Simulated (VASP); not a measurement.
# ZnAg (P4/mmm) in VASP: notebook

ZnAg is run at these levels: r2SCAN; tasks: single point.

Everything below comes from runs of VASP 6.6.1. Logs are shortened: lines on timing, memory, paths and dates and some standing lists are left out, and cuts for length are marked.

## Step 1: The cell of the first run

It takes space group P4/mmm (No. 123, tetragonal). The conventional cell has a = 3.199 Å, b = 3.199 Å, c = 3.071 Å, α = 90.00°, β = 90.00°, γ = 90.00°. Zn (site symmetry 4/mmm) has 8 Ag at 2.73 Å and 6 Zn at 3.07 to 3.20 Å within 3.6 Å. Within 3.6 Å of Ag (site symmetry 4/mmm) lie 8 Zn at 2.73 Å and 6 Ag at 3.07 to 3.20 Å.

## Step 2: Single point, r2SCAN

POSCAR

```
ZnAg
1.0
    3.1992382497      0.0000000000      0.0000000000
    0.0000000000      3.1992382497      0.0000000000
    0.0000000000      0.0000000000      3.0712687197
Zn Ag
1 1
Direct
    0.5000000000      0.5000000000      0.5000000000
    0.0000000000      0.0000000000      0.0000000000
```

INCAR.step1

```
SYSTEM = ZnAg
PREC     = Accurate       ! precision mode
ENCUT    = 520            ! plane-wave cutoff, eV
ISMEAR   = 0              ! smearing method
SIGMA    = 0.15           ! smearing width, eV
LREAL    = .False.        ! projectors in reciprocal space
LASPH    = .True.         ! aspherical terms in the spheres
NELM     = 60             ! most SCF steps
NBANDS   = 18             ! bands
GGA      = PE             ! functional
ALGO     = Normal         ! electronic algorithm
EDIFF    = 1E-4           ! SCF threshold, eV
LWAVE    = .True.         ! write WAVECAR
LCHARG   = .False.        ! write CHGCAR
```

INCAR.step2

```
SYSTEM = ZnAg
PREC     = Accurate       ! precision mode
ENCUT    = 520            ! plane-wave cutoff, eV
EDIFF    = 1E-6           ! SCF threshold, eV
ISMEAR   = 0              ! smearing method
SIGMA    = 0.15           ! smearing width, eV
LREAL    = .False.        ! projectors in reciprocal space
LASPH    = .True.         ! aspherical terms in the spheres
NELM     = 60             ! most SCF steps
ALGO     = Normal         ! electronic algorithm
ISIF     = 2              ! what is computed and relaxed
LWAVE    = .False.        ! write WAVECAR
LCHARG   = .False.        ! write CHGCAR
METAGGA  = R2SCAN         ! meta-GGA
LMIXTAU  = .True.       
NBANDS   = 18             ! bands
ISTART   = 1
```

KPOINTS

```
regular mesh
0
Gamma
  16 16 16
  0 0 0
```

Potentials or basis: VASP PAW PBE potentials, release 64 (Zn, Ag).

Run with:

```sh
$ cat potpaw_PBE.64/Zn/POTCAR potpaw_PBE.64/Ag/POTCAR > POTCAR
$ cp INCAR.step1 INCAR
$ mpirun -np 1 vasp_std > vasp.out
$ cp INCAR.step2 INCAR
$ mpirun -np 1 vasp_std > vasp.out
```

OUTCAR:

```text
SYSTEM = ZnAg
   PREC = Accurate
   ENCUT = 520
   EDIFF = 1E-6
   ISMEAR = 0
   LREAL = .False.
   LASPH = .True.
   NELM = 60
   ISIF = 2
   METAGGA = R2SCAN
   ISTART = 1

 ion  position               nearest neighbor table
   1  0.500  0.500  0.500-   2 2.73   2 2.73   2 2.73   2 2.73   2 2.73   2 2.73   2 2.73   2 2.73

   2  0.000  0.000  0.000-   1 2.73   1 2.73   1 2.73   1 2.73   1 2.73   1 2.73   1 2.73   1 2.73

  LATTYP: Found a simple tetragonal cell.
 ALAT       =     3.1992382497
 C/A-ratio  =     0.9600000000

  Lattice vectors:

 A1 = (   3.1992382497,   0.0000000000,   0.0000000000)
 A2 = (   0.0000000000,   3.1992382497,   0.0000000000)
 A3 = (   0.0000000000,   0.0000000000,   3.0712687197)

Analysis of symmetry for initial positions (statically):
=====================================================================
 Subroutine PRICEL returns:
 Original cell was already a primitive cell.

 Routine SETGRP: Setting up the symmetry group for a
 simple tetragonal supercell.

 Subroutine GETGRP returns: Found 16 space group operations
 (whereof 16 operations were pure point group operations)
 out of a pool of 16 trial point group operations.

The static configuration has the point symmetry D_4h.

Analysis of symmetry for dynamics (positions and initial velocities):
=====================================================================
 Subroutine PRICEL returns:
 Original cell was already a primitive cell.

 Routine SETGRP: Setting up the symmetry group for a
 simple tetragonal supercell.

 Subroutine GETGRP returns: Found 16 space group operations
 (whereof 16 operations were pure point group operations)
 out of a pool of 16 trial point group operations.

The dynamic configuration has the point symmetry D_4h.

 Subroutine INISYM returns: Found 16 space group operations
 (whereof 16 operations are pure point group operations),
 and found     1 'primitive' translations

----------------------------------------------------------------------------------------

                                     Primitive cell

  volume of cell :      31.4348

  direct lattice vectors                    reciprocal lattice vectors
     3.199238250  0.000000000  0.000000000     0.312574407  0.000000000  0.000000000
     0.000000000  3.199238250  0.000000000     0.000000000  0.312574407  0.000000000
     0.000000000  0.000000000  3.071268720     0.000000000  0.000000000  0.325598341

  length of vectors
     3.199238250  3.199238250  3.071268720     0.312574407  0.312574407  0.325598341

  position of ions in fractional coordinates (direct lattice)
     0.500000000  0.500000000  0.500000000
     0.000000000  0.000000000  0.000000000

  ion indices of the primitive-cell ions
   primitive index   ion index
                 1           1
                 2           2

----------------------------------------------------------------------------------------

 KPOINTS: regular mesh

Automatic generation of k-mesh.
 Grid dimensions read from file:
 generate k-points for:   16   16   16

 Generating k-lattice:

  Cartesian coordinates                     Fractional coordinates (reciprocal lattice)
     0.019535900  0.000000000  0.000000000     0.062500000  0.000000000  0.000000000
     0.000000000  0.019535900  0.000000000     0.000000000  0.062500000  0.000000000
     0.000000000  0.000000000  0.020349896     0.000000000  0.000000000  0.062500000

  Length of vectors
     0.019535900  0.019535900  0.020349896

  Shift w.r.t. Gamma in fractional coordinates (k-lattice)
     0.000000000  0.000000000  0.000000000

 Subroutine IBZKPT returns following result:
 ===========================================

 Found    405 irreducible k-points:

 Following reciprocal coordinates:
            Coordinates               Weight
  0.000000  0.000000  0.000000      1.000000
  0.062500  0.000000  0.000000      4.000000
  0.125000  0.000000  0.000000      4.000000
  0.187500  0.000000  0.000000      4.000000
  0.250000  0.000000  0.000000      4.000000
  0.312500  0.000000  0.000000      4.000000
[... 16 lines left out ...]
  0.437500  0.125000  0.000000      8.000000
  0.500000  0.125000  0.000000      4.000000
 [... further k-points ...]
   k-points           NKPTS =    405   k-points in BZ     NKDIM =    405   number of bands    NBANDS=     18
   number of dos      NEDOS =    301   number of ions     NIONS =      2
   total plane-waves  NPLWV =  13824
   dimension x,y,z NGX =    24 NGY =   24 NGZ =   24
   dimension x,y,z NGXF=    48 NGYF=   48 NGZF=   48
   ions per type =               1   1
   NGX,Y,Z   is equivalent  to a cutoff of  12.47, 12.47, 12.99 a.u.
   NGXF,Y,Z  is equivalent  to a cutoff of  24.94, 24.94, 25.98 a.u.
 SYSTEM =  ZnAg
   PREC   = accura    normal or accurate (medium, high low for compatibility)
   ISTART =      1    job   : 0-new  1-cont  2-samecut
   ICHARG =      0    charge: 1-file 2-atom 10-const
   ISPIN  =      1    spin polarized calculation?
   LNONCOLLINEAR =      F non collinear calculations
   LSORBIT =      F    spin-orbit coupling
   LASPH  =      T    aspherical Exc in radial PAW
   ENCUT  =  520.0 eV  38.22 Ry    6.18 a.u.   5.95  5.95  5.71*2*pi/ulx,y,z
   NELM   =     60;   NELMIN=  2; NELMDL=  0     # of ELM steps
   EDIFF  = 0.1E-05   stopping-criterion for ELM
   LREAL  =      F    real-space projection
   EDIFFG = 0.1E-04   stopping-criterion for IOM
   NSW    =      0    number of steps for IOM
   IBRION =     -1    ionic relax: 0-MD 1-quasi-New 2-CG
   NFREE  =      0    steps in history (QN), initial steepest desc. (CG)
   ISIF   =      2    stress and relaxation
   ISYM   =      2    0-nonsym 1-usesym 2-fastsym
   POTIM  = 0.5000    time-step for ionic-motion
   TEBEG  =    0.0;   TEEND  =   0.0 temperature during run
   PSTRESS=    0.0 pullay stress
   NELECT =      23.0000    total number of electrons
   NUPDOWN=      -1.0000    fix difference up-down
   EMIN   =  10.00;   EMAX   =-10.00  energy-range for DOS
   EFERMI =   0.00;   METHOD = LEGACY
   ISMEAR =     0;   SIGMA  =   0.15  broadening in eV -4-tet -1-fermi 0-gaus
   EFERMI_NEDOS =   21; number of points for ismear=-14 and -15
   IALGO  =     38    algorithm
   IMIX   =      4    mixing-type and parameters
     AMIX     =   0.40;   BMIX     =  1.00
     AMIX_MAG =   1.60;   BMIX_MAG =  1.00
  volume/ion in A,a.u.               =      15.72       106.07
  Fermi-wavevector in a.u.,A,eV,Ry     =   1.475187  2.787699 29.608687  2.176177
  Thomas-Fermi vector in A             =   2.589867
   LORBIT       =      0    0 simple, 1 ext, 2 COOP (PROOUT), +10 PAW based schemes
   METAGGA = R2SCAN    functional components
   LHFCALC =     F    Hartree Fock is set to
   AEXX    =    0.0000 exact exchange contribution
   IVDW    =     0    specifies the selected vdW correction
   LEPSILON=     F    determine dielectric tensor
   LRPA    =     F    only Hartree local field effects (RPA)
 non-spin polarized calculation
 Gauss-broadening in eV      SIGMA  =   0.15
  energy-cutoff  :      520.00
  volume of cell :       31.43
 maximum number of plane-waves:       872
 NGX is ok and might be reduce to    24
   NGX = 11   NGY = 11   NGZ = 11

 number of electron      23.0000011 magnetization

 Free energy of the ion-electron system (eV)
  ---------------------------------------------------
  ext. energy  EPLUGINS =         0.00000000
  ---------------------------------------------------
  free energy    TOTEN  =       -30.32068439 eV

  energy without entropy =      -30.31486234  energy(sigma->0) =      -30.31777336

 E-fermi :   6.2670     XC(G=0): -13.0698

 val. band max:        6.2660132887   @ k =   0.3750   0.1250   0.3750
 cond. band min:       6.2699787062   @ k =   0.3125   0.0000   0.1875
 fundamental gap:      0.0039654175
 Fermi energy:         6.2670387553

 k-point     1 :       0.0000    0.0000    0.0000
  band No.  band energies     occupation
      1      -3.5469      2.00000
      2      -2.0286      2.00000
      3      -2.0279      2.00000
      4      -1.4558      2.00000
      5      -1.3901      2.00000
      6      -1.3901      2.00000
[... 10 lines left out ...]
     17      18.3667      0.00000
     18      26.0550      0.00000

 k-point     2 :       0.0625    0.0000    0.0000
  band No.  band energies     occupation
      1      -3.4814      2.00000
      2      -2.0161      2.00000
      3      -2.0113      2.00000
      4      -1.4560      2.00000
      5      -1.3909      2.00000
      6      -1.3856      2.00000
[... 10 lines left out ...]
     17      18.3704      0.00000
     18      25.7501      0.00000

 k-point     3 :       0.1250    0.0000    0.0000
  band No.  band energies     occupation
      1      -3.2873      2.00000
      2      -1.9817      2.00000
      3      -1.9616      2.00000
      4      -1.4565      2.00000
      5      -1.3929      2.00000
      6      -1.3726      2.00000
[... 10 lines left out ...]
     17      19.2740      0.00000
     18      25.0584      0.00000

 k-point     4 :       0.1875    0.0000    0.0000
  band No.  band energies     occupation
      1      -2.9725      2.00000
      2      -1.9283      2.00000
      3      -1.8843      2.00000
      4      -1.4566      2.00000
      5      -1.3956      2.00000
      6      -1.3530      2.00000
[... 10 lines left out ...]
     17      21.1922      0.00000
     18      23.9460      0.00000

 k-point     5 :       0.2500    0.0000    0.0000
  band No.  band energies     occupation
      1      -2.5574      2.00000
      2      -1.8622      2.00000
      3      -1.7807      2.00000
      4      -1.4558      2.00000
      5      -1.3981      2.00000
      6      -1.3296      2.00000
[... 10 lines left out ...]
     17      22.5855      0.00000
     18      23.0573      0.00000

 k-point     6 :       0.3125    0.0000    0.0000
  band No.  band energies     occupation
      1      -2.1109      2.00000
      2      -1.7912      2.00000
      3      -1.6163      2.00000
      4      -1.4538      2.00000
      5      -1.3999      2.00000
      6      -1.3057      2.00000
[... 10 lines left out ...]
     17      21.1975      0.00000
     18      22.4425      0.00000

 k-point     7 :       0.3750    0.0000    0.0000
  band No.  band energies     occupation
      1      -1.8372      2.00000
      2      -1.7249      2.00000
      3      -1.4511      2.00000
      4      -1.4007      2.00000
      5      -1.2852      2.00000
      6      -1.2436      2.00000
[... 10 lines left out ...]
     17      19.8425      0.00000
     18      21.0815      0.00000

 k-point     8 :       0.4375    0.0000    0.0000
  band No.  band energies     occupation
      1      -1.7456      2.00000
      2      -1.6763      2.00000
      3      -1.4487      2.00000
      4      -1.4009      2.00000
      5      -1.2713      2.00000
      6      -0.7645      2.00000
[... 10 lines left out ...]
     17      19.0063      0.00000
     18      19.8141      0.00000
[... 229 lines left out ...]
     17      21.1279      0.00000
     18      21.3834      0.00000

 k-point    20 :       0.2500    0.1250    0.0000
  band No.  band energies     occupation
      1      -2.3791      2.00000
      2      -1.8315      2.00000
      3      -1.7319      2.00000
      4      -1.4456      2.00000
      5      -1.4111      2.00000
      6      -1.3172      2.00000
[... 10 lines left out ...]
     17      20.0958      0.00000
     18      23.4123      0.00000

 k-point    21 :       0.3125    0.1250    0.0000
  band No.  band energies     occupation
      1      -2.0355      2.00000
      2      -1.7633      2.00000
      3      -1.6322      2.00000
      4      -1.4477      2.00000
      5      -1.3156      2.00000
      6      -1.2804      2.00000
[... 10 lines left out ...]
     17      20.0860      0.00000
     18      22.6033      0.00000

 k-point    22 :       0.3750    0.1250    0.0000
  band No.  band energies     occupation
      1      -1.8497      2.00000
      2      -1.6894      2.00000
      3      -1.5788      2.00000
      4      -1.4445      2.00000
      5      -1.3200      2.00000
      6      -0.9280      2.00000
[... 10 lines left out ...]
     17      20.4115      0.00000
     18      21.2774      0.00000

 k-point    23 :       0.4375    0.1250    0.0000
  band No.  band energies     occupation
      1      -1.7800      2.00000
      2      -1.6277      2.00000
      3      -1.5701      2.00000
      4      -1.4389      2.00000
      5      -1.3269      2.00000
      6      -0.4809      2.00000
[... 10 lines left out ...]
     17      20.0756      0.00000
     18      20.7860      0.00000

 k-point    24 :       0.5000    0.1250    0.0000
  band No.  band energies     occupation
      1      -1.7610      2.00000
      2      -1.5937      2.00000
      3      -1.5816      2.00000
      4      -1.4361      2.00000
      5      -1.3303      2.00000
      6      -0.2179      2.00000
[... 10 lines left out ...]
     17      19.3653      0.00000
     18      21.0084      0.00000

 [... further k-points ...]
[... 5 lines left out ...]
  --------------------------------------------------------------------------------------
  -------------------------------------------------------------------------------------
  Total       -0.2458597     -0.2458597     -0.1900018      0.0000000     -0.0000000      0.0000000
  in kB      -12.5310327    -12.5310327     -9.6840560      0.0000000     -0.0000000      0.0000000
  external PRESSURE =     -11.5820405 kB  Pullay stress =       0.0000000 kB

 VOLUME and BASIS-vectors are now :
 -----------------------------------------------------------------------------
  energy-cutoff  :      520.00
  volume of cell :       31.43
      direct lattice vectors                 reciprocal lattice vectors
     3.199238250  0.000000000  0.000000000     0.312574407  0.000000000  0.000000000
     0.000000000  3.199238250  0.000000000     0.000000000  0.312574407  0.000000000
     0.000000000  0.000000000  3.071268720     0.000000000  0.000000000  0.325598341

 POSITION                                       TOTAL-FORCE (eV/Angst)
 -----------------------------------------------------------------------------------
      1.59962      1.59962      1.53563         0.000000      0.000000      0.000000
      0.00000      0.00000      0.00000         0.000000      0.000000      0.000000
 -----------------------------------------------------------------------------------
    total drift:                                0.000000      0.000000     -0.000000

  FREE ENERGIE OF THE ION-ELECTRON SYSTEM (eV)
  ---------------------------------------------------
  free  energy   TOTEN  =       -30.3206843904 eV

  energy  without entropy=      -30.3148623380  energy(sigma->0) =      -30.31777336
```

It took 2.8 min on 1 thread of Intel Xeon 6975P-C (Granite Rapids), shared host; peak memory 0.34 GiB.

What came out:

```
Free energy            : -30.3207 eV
Pressure               : -1.2 GPa
Band gap on the k mesh : zero (an odd number of electrons rules out a gap without spin polarisation)
```

Levels at points of the mesh, in eV from the Fermi level:
| k point | band 10 | band 11 | band 12 | band 13 | band 14 | band 15 |
| --- | --- | --- | --- | --- | --- | --- |
| (0.00, 0.00, 0.00) | -4.57 | -4.57 | 5.25 | 5.25 | 6.56 | 10.56 |
| (0.50, 0.00, 0.00) | -5.28 | -4.69 | -2.91 | 10.55 | 11.06 | 11.40 |
| (0.50, 0.50, 0.00) | -4.31 | -1.85 | -1.85 | 1.29 | 2.07 | 12.10 |
| (0.00, 0.00, 0.50) | -5.10 | -4.77 | -2.47 | 10.92 | 10.92 | 11.07 |
| (0.50, 0.00, 0.50) | -4.19 | -1.66 | -1.55 | 1.66 | 2.55 | 11.15 |
| (0.50, 0.50, 0.50) | -4.13 | 2.05 | 4.22 | 4.35 | 4.35 | 4.57 |

Caveat: the PAW data sets were made with another functional, which shifts forces and pressure a little.

## Step 3: Single point, r2SCAN

POSCAR

```
ZnAg
1.0
    3.1050878713      0.0000000000      0.0000000000
    0.0000000000      3.1050878713      0.0000000000
    0.0000000000      0.0000000000      3.2603422649
Zn Ag
1 1
Direct
    0.5000000000      0.5000000000      0.5000000000
    0.0000000000      0.0000000000      0.0000000000
```

INCAR.step1

```
PREC     = Accurate       # precision mode
ENCUT    = 520            # plane-wave cutoff, eV
ISMEAR   = 0              # smearing method
SIGMA    = 0.15           # smearing width, eV
LREAL    = False          # projectors in reciprocal space
LASPH    = True           # aspherical terms in the spheres
NELM     = 60             # most SCF steps
NBANDS   = 18             # bands
GGA      = PE             # functional
ALGO     = Normal         # electronic algorithm
EDIFF    = 1E-4           # SCF threshold, eV
LWAVE    = True           # write WAVECAR
LCHARG   = False          # write CHGCAR
```

INCAR.step2

```
PREC     = Accurate       # precision mode
ENCUT    = 520            # plane-wave cutoff, eV
EDIFF    = 1E-7           # SCF threshold, eV
ISMEAR   = 0              # smearing method
SIGMA    = 0.15           # smearing width, eV
LREAL    = False          # projectors in reciprocal space
LASPH    = True           # aspherical terms in the spheres
NELM     = 60             # most SCF steps
ALGO     = Normal         # electronic algorithm
ISIF     = 2              # what is computed and relaxed
LWAVE    = False          # write WAVECAR
LCHARG   = True           # write CHGCAR
METAGGA  = R2SCAN         # meta-GGA
LMIXTAU  = True         
LELF     = True           # ELF
LVHAR    = True         
NBANDS   = 18             # bands
ISTART   = 1
```

KPOINTS

```
Automatic mesh
0
Gamma
  16 16 16
```

Potentials or basis: VASP PAW PBE potentials, release 64 (Zn, Ag).

Run with:

```sh
$ cat potpaw_PBE.64/Zn/POTCAR potpaw_PBE.64/Ag/POTCAR > POTCAR
$ cp INCAR.step1 INCAR
$ mpirun -np 1 vasp_std > vasp.out
$ cp INCAR.step2 INCAR
$ mpirun -np 1 vasp_std > vasp.out
```

It took 3.3 min on 1 thread of Intel Xeon 6975P-C (Granite Rapids), shared host; peak memory 0.34 GiB.

The run converged. Its results:

- Free energy: -30.3210 eV
- Pressure: -1.2 GPa
- Band gap on the k mesh: zero (an odd number of electrons rules out a gap without spin polarisation)

Stress tensor (GPa, compression positive):
```
-1.12  0.00  0.00
 0.00 -1.12  0.00
 0.00  0.00 -1.40
```

Levels at points of the mesh, in eV from the Fermi level:
| k point | band 9 | band 10 | band 11 | band 12 | band 13 | band 14 | band 15 | band 16 |
| --- | --- | --- | --- | --- | --- | --- | --- | --- |
| (0.00, 0.00, 0.00) | -4.63 | -4.63 | -4.57 | 4.66 | 6.18 | 6.18 | 10.14 | 11.68 |
| (0.50, 0.00, 0.00) | -5.37 | -5.23 | -4.77 | -2.62 | 10.33 | 10.79 | 11.05 | 11.59 |
| (0.50, 0.50, 0.00) | -4.87 | -4.16 | -1.51 | -1.51 | 1.81 | 2.72 | 10.72 | 13.24 |
| (0.00, 0.00, 0.50) | -5.34 | -5.34 | -4.68 | -3.14 | 11.16 | 11.16 | 11.38 | 12.18 |
| (0.50, 0.00, 0.50) | -4.77 | -4.30 | -1.86 | -1.74 | 1.37 | 2.19 | 11.82 | 14.25 |
| (0.50, 0.50, 0.50) | -4.30 | -4.14 | 2.04 | 4.23 | 4.23 | 4.38 | 4.66 | 4.66 |

Caveat: the PAW data sets were made with another functional, which shifts forces and pressure a little.
